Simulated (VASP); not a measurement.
# P3N5 (C2/c) in VASP: electric field gradients with r2SCAN

Aim: the electric field gradients of P3N5 with r2SCAN.

All numbers are computed with VASP 6.6.1; they aren't measurements. Logs are shortened: lines on timing, memory, paths and dates and some standing lists are left out, and cuts for length are marked.

**1. The cell of the first run**

Symmetry: C2/c, No. 15, monoclinic system. Conventional cell: a = 8.112 Å, b = 5.850 Å, c = 9.164 Å, α = 90.00°, β = 115.76°, γ = 90.00°. P (site symmetry 2) has 4 N at 1.56 to 1.66 Å within 2.1 Å. P (site symmetry 1) has 4 N at 1.54 to 1.71 Å within 2.1 Å. N (site symmetry 1) has 3 P at 1.66 to 1.71 Å and 1 N at 2.25 Å within 2.3 Å. Within 2.1 Å of N (site symmetry 1) lie 2 P at 1.56 Å. N (site symmetry -1) has 2 P at 1.54 Å within 2.1 Å.

**2. Electric field gradients, r2SCAN**

POSCAR

```
P3N5
1.0
    4.0560744565     -2.9251840753      0.0000000000
    4.0560744565      2.9251840753      0.0000000000
   -3.9822582213      0.0000000000      8.2530930547
P N
6 10
Direct
    0.4825842100      0.5174157900      0.7500000000
    0.9301097200      0.3378675900      0.0551938200
    0.3378675900      0.9301097200      0.5551938200
    0.0698902800      0.6621324100      0.9448061800
    0.6621324100      0.0698902800      0.4448061800
    0.5174157900      0.4825842100      0.2500000000
    0.2107180800      0.4997931800      0.0998355500
    0.4916848900      0.7702737300      0.6912405400
    0.7892819200      0.5002068200      0.9001644500
    0.5002068200      0.7892819200      0.4001644500
    0.2297262700      0.5083151100      0.8087594600
    0.5083151100      0.2297262700      0.3087594600
    0.0000000000      0.0000000000      0.0000000000
    0.4997931800      0.2107180800      0.5998355500
    0.7702737300      0.4916848900      0.1912405400
    0.0000000000      0.0000000000      0.5000000000
```

INCAR.step1

```
SYSTEM = P3N5
PREC = Accurate
ENCUT = 520
ISMEAR = -1
SIGMA = 0.02
LREAL = Auto
LASPH = .TRUE.
NELM = 100
NBANDS = 54
GGA = PE
ALGO = Normal
EDIFF = 1E-4
LWAVE = .TRUE.
LCHARG = .FALSE.
```

INCAR.step2

```
SYSTEM = P3N5
PREC = Accurate
ENCUT = 520
EDIFF = 1E-8
ISMEAR = -1
SIGMA = 0.02
LREAL = Auto
LASPH = .TRUE.
NELM = 100
ALGO = Normal
ISIF = 2
LWAVE = .FALSE.
LCHARG = .FALSE.
METAGGA = R2SCAN
LMIXTAU = .TRUE.
LEFG = .TRUE.
NBANDS = 54
ISTART = 1
```

KPOINTS

```
regular mesh
0
G
  6 6 4
  0 0 0
```

Potentials or basis: VASP PAW PBE potentials, release 64 (P, N).

Launch:

```bash
> cat potpaw_PBE.64/P/POTCAR potpaw_PBE.64/N/POTCAR > POTCAR
> cp INCAR.step1 INCAR
> mpirun -np 1 vasp_std > vasp.out
> cp INCAR.step2 INCAR
> mpirun -np 1 vasp_std > vasp.out
```

OUTCAR:

```text
SYSTEM = P3N5
   PREC = Accurate
   ENCUT = 520
   EDIFF = 1E-8
   ISMEAR = -1
   LREAL = Auto
   LASPH = .TRUE.
   NELM = 100
   ISIF = 2
   METAGGA = R2SCAN
   ISTART = 1

 ion  position               nearest neighbor table
   1  0.483  0.517  0.750-   8 1.56  11 1.56   9 1.66  14 1.66   3 2.95   4 2.95
   2  0.930  0.338  0.055-  13 1.54  15 1.56   7 1.69   9 1.71   4 2.55   6 2.95
   3  0.338  0.930  0.555-  16 1.54   8 1.56  14 1.69  10 1.71   5 2.55   1 2.95
   4  0.070  0.662  0.945-  13 1.54  11 1.56   9 1.69   7 1.71   2 2.55   1 2.95
   5  0.662  0.070  0.445-  16 1.54  12 1.56  10 1.69  14 1.71   3 2.55   6 2.95
   6  0.517  0.483  0.250-  12 1.56  15 1.56   7 1.66  10 1.66   2 2.95   5 2.95
   7  0.211  0.500  0.100-   6 1.66   2 1.69   4 1.71
   8  0.492  0.770  0.691-   3 1.56   1 1.56
   9  0.789  0.500  0.900-   1 1.66   4 1.69   2 1.71
  10  0.500  0.789  0.400-   6 1.66   5 1.69   3 1.71
  11  0.230  0.508  0.809-   4 1.56   1 1.56
  12  0.508  0.230  0.309-   5 1.56   6 1.56
  13  0.000  0.000  0.000-   2 1.54   4 1.54
  14  0.500  0.211  0.600-   1 1.66   3 1.69   5 1.71
  15  0.770  0.492  0.191-   2 1.56   6 1.56
  16  0.000  0.000  0.500-   3 1.54   5 1.54

  LATTYP: Found a base centered monoclinic cell.
 ALAT       =     8.1121489130
 B/A-ratio  =     0.7211859907
 C/A-ratio  =     1.1296167971
 COS(beta)  =    -0.4345726212

  Lattice vectors:

 A1 = (   4.0560744565,  -2.9251840753,   0.0000000000)
 A2 = (   4.0560744565,   2.9251840753,   0.0000000000)
 A3 = (  -3.9822582213,   0.0000000000,   8.2530930547)

Analysis of symmetry for initial positions (statically):
=====================================================================
 Subroutine PRICEL returns:
 Original cell was already a primitive cell.

 Routine SETGRP: Setting up the symmetry group for a
 base centered monoclinic supercell.

 Subroutine GETGRP returns: Found  4 space group operations
 (whereof  2 operations were pure point group operations)
 out of a pool of  4 trial point group operations.

The static configuration has the point symmetry S_2 .
 The point group associated with its full space group is C_2h.

[... 1516 lines left out ...]
 [... further k-points ...]

 [bands above 52 left out]

------------------------ aborting loop because EDIFF is reached ----------------------------------------

  FORCE on cell =-STRESS in cart. coord.  units (eV):
  Direction    XX          YY          ZZ          XY          YZ          ZX
  --------------------------------------------------------------------------------------
  -------------------------------------------------------------------------------------
  Total       -0.0969634     -0.1438237     -0.2574444      0.0000000      0.0000000      0.0069275
  in kB       -0.7932545     -1.1766170     -2.1061444      0.0000000      0.0000000      0.0566738
  external PRESSURE =      -1.3586720 kB  Pullay stress =       0.0000000 kB

 VOLUME and BASIS-vectors are now :
 -----------------------------------------------------------------------------
  energy-cutoff  :      520.00
  volume of cell :      195.84
      direct lattice vectors                 reciprocal lattice vectors
     4.056074457 -2.925184075  0.000000000     0.123271899 -0.170929414  0.059480795
     4.056074457  2.925184075  0.000000000     0.123271899  0.170929414  0.059480795
    -3.982258221  0.000000000  8.253093055     0.000000000  0.000000000  0.121166694

 POSITION                                       TOTAL-FORCE (eV/Angst)
 -----------------------------------------------------------------------------------
      1.06938      0.10189      6.18982         0.000000      0.001192     -0.000000
      4.92321     -1.73242      0.45552        -0.000354      0.009594     -0.003001
      2.93209      1.73242      4.58207        -0.000354     -0.009594     -0.003001
     -0.79332      1.73242      7.79757         0.000354     -0.009594      0.003001
      1.19781     -1.73242      3.67103         0.000354      0.009594      0.003001
      3.06051     -0.10189      2.06327         0.000000     -0.001192     -0.000000
[... 8 lines left out ...]
      4.35703     -0.81492      1.57833         0.011360      0.000002     -0.013135
     -1.99113      0.00000      4.12655         0.000000     -0.000000     -0.000000
 -----------------------------------------------------------------------------------
    total drift:                                0.000000     -0.000000      0.000000

  FREE ENERGIE OF THE ION-ELECTRON SYSTEM (eV)
  ---------------------------------------------------
  free  energy   TOTEN  =      -153.1219688300 eV

  energy  without entropy=     -153.1219688300  energy(sigma->0) =     -153.12196883

 Electric field gradients (V/A^2)
---------------------------------------------------------------------
 ion       V_xx      V_yy      V_zz      V_xy      V_xz      V_yz
---------------------------------------------------------------------
   1     -35.356    14.102    21.254     0.000    40.046    -0.000
   2       0.123   -14.103    13.980    -8.883    14.341   -45.253
   3       0.123   -14.103    13.980     8.883    14.341    45.253
   4       0.123   -14.103    13.980    -8.883    14.341   -45.253
   5       0.123   -14.103    13.980     8.883    14.341    45.253
   6     -35.356    14.102    21.254    -0.000    40.046     0.000
[... 8 lines left out ...]
  15       3.781    -7.481     3.700   -30.177   -25.972    25.850
  16      -1.882    29.650   -27.768   -39.872    27.649   -11.715
---------------------------------------------------------------------

 Electric field gradients after diagonalization (V/A^2)
 (convention: |V_zz| > |V_xx| > |V_yy|)
----------------------------------------------------------------------
 ion       V_xx      V_yy      V_zz     asymmetry (V_yy - V_xx)/ V_zz
----------------------------------------------------------------------
   1      41.988    14.102   -56.090       0.497
   2     -47.484    -5.215    52.699       0.802
   3     -47.484    -5.215    52.699       0.802
   4     -47.484    -5.215    52.699       0.802
   5     -47.484    -5.215    52.699       0.802
   6      41.988    14.102   -56.090       0.497
[... 8 lines left out ...]
  15     -33.246   -21.670    54.917       0.211
  16     -47.881   -16.046    63.927       0.498
----------------------------------------------------------------------

           NMR quadrupolar parameters

 Cq : quadrupolar parameter    Cq=e*Q*V_zz/h
 eta: asymmetry parameters     (V_yy - V_xx)/ V_zz
 Q  : nuclear electric quadrupole moment in mb (millibarn)
----------------------------------------------------------------------
 ion       Cq(MHz)       eta       Q (mb)
----------------------------------------------------------------------
   1      -0.136       0.497       1.000
   2       0.127       0.802       1.000
   3       0.127       0.802       1.000
   4       0.127       0.802       1.000
   5       0.127       0.802       1.000
   6      -0.136       0.497       1.000
[... 8 lines left out ...]
  15       0.133       0.211       1.000
  16       0.155       0.498       1.000
----------------------------------------------------------------------
```

OUTCAR.step1:

```text
SYSTEM = P3N5
   PREC = Accurate
   ENCUT = 520
   ISMEAR = -1
   LREAL = Auto
   LASPH = .TRUE.
[... 1595 lines left out ...]
      3.06051     -0.10189      2.06327        -0.000000      0.054589      0.000000
[... 8 lines left out ...]
      4.35703     -0.81492      1.57833         0.221990      0.059001      0.194586
     -1.99113      0.00000      4.12655        -0.000000     -0.000000      0.000000
 -----------------------------------------------------------------------------------
    total drift:                                0.000000     -0.000000      0.000000

  FREE ENERGIE OF THE ION-ELECTRON SYSTEM (eV)
  ---------------------------------------------------
  free  energy   TOTEN  =      -120.5013863609 eV

  energy  without entropy=     -120.5013863609  energy(sigma->0) =     -120.50138636
```

OSZICAR.step1:

```text
N       E                     dE             d eps       ncg     rms          rms(c)
DAV:   1     0.474743028290E+03    0.47474E+03   -0.40192E+04  5076   0.137E+03
DAV:   2    -0.101792657561E+03   -0.57654E+03   -0.55219E+03  6428   0.308E+02
DAV:   3    -0.139363938611E+03   -0.37571E+02   -0.37250E+02  6336   0.842E+01
DAV:   4    -0.140101504091E+03   -0.73757E+00   -0.73465E+00  6640   0.123E+01
DAV:   5    -0.140120402731E+03   -0.18899E-01   -0.18870E-01  6282   0.186E+00    0.450E+01
DAV:   6    -0.120659991212E+03    0.19460E+02   -0.65362E+01  6020   0.315E+01    0.225E+01
DAV:   7    -0.120589524160E+03    0.70467E-01   -0.59211E+00  6672   0.968E+00    0.682E+00
DAV:   8    -0.120505072048E+03    0.84452E-01   -0.38349E-01  6096   0.279E+00    0.352E+00
DAV:   9    -0.120498406110E+03    0.66659E-02   -0.88240E-02  6136   0.156E+00    0.507E-01
DAV:  10    -0.120500194917E+03   -0.17888E-02   -0.71992E-03  6052   0.434E-01    0.300E-01
DAV:  11    -0.120500939967E+03   -0.74505E-03   -0.94895E-04  6648   0.182E-01    0.143E-01
DAV:  12    -0.120501378195E+03   -0.43823E-03   -0.52543E-04  5874   0.114E-01    0.294E-02
DAV:  13    -0.120501386361E+03   -0.81663E-05   -0.40205E-05  4120   0.399E-02
   1 F= -.12050139E+03 E0= -.12050139E+03  d E =-.345499E-11
```

Wall time 46 min (1 thread of Intel Xeon Platinum 8488C (Sapphire Rapids), shared host); peak memory 0.53 GiB.

Results:

* Free energy: -153.1220 eV
* Pressure: -0.1 GPa
* Largest force: 0.017 eV/Å
* Band gap on the k mesh: 4.18 eV (least direct gap 4.45 eV)
* Largest electric field gradient by atom: P -56.1, +52.7 (each value once); N -78.7, +54.9, +63.9 (each value once) V/Å²

Forces in eV/Å, atoms in the order of the input:
```
P    0.000  0.001  0.000
P    0.000  0.010 -0.003
P    0.000 -0.010 -0.003
P    0.000 -0.010  0.003
P    0.000  0.010  0.003
P    0.000 -0.001  0.000
N   -0.006  0.012  0.000
N    0.011  0.000 -0.013
N    0.006 -0.012  0.000
N    0.006  0.012  0.000
N   -0.011  0.000  0.013
N   -0.011  0.000  0.013
N    0.000  0.000  0.000
N   -0.006 -0.012  0.000
N    0.011  0.000 -0.013
N    0.000  0.000  0.000
```

Stress tensor (GPa, compression positive):
```
-0.08  0.00  0.01
 0.00 -0.12  0.00
 0.01  0.00 -0.21
```

Electric field gradients, principal values (V/Å²):
```tsv
atom	least	middle	greatest (by size)
1 P	14.102	41.988	-56.090
2 P	-5.215	-47.484	52.699
3 P	-5.215	-47.484	52.699
4 P	-5.215	-47.484	52.699
5 P	-5.215	-47.484	52.699
6 P	14.102	41.988	-56.090
7 N	35.541	43.128	-78.668
8 N	-21.670	-33.246	54.917
9 N	35.541	43.128	-78.668
10 N	35.541	43.128	-78.668
11 N	-21.670	-33.246	54.917
12 N	-21.670	-33.246	54.917
13 N	-16.046	-47.881	63.927
14 N	35.541	43.128	-78.668
15 N	-21.670	-33.246	54.917
16 N	-16.046	-47.881	63.927
```

Caveat: without QUAD_EFG the Cq values of the log hold for a quadrupole moment of 1 mb, not for the nuclei; the PAW data sets were made with another functional, which shifts forces and pressure a little. A k mesh can miss the band edges.
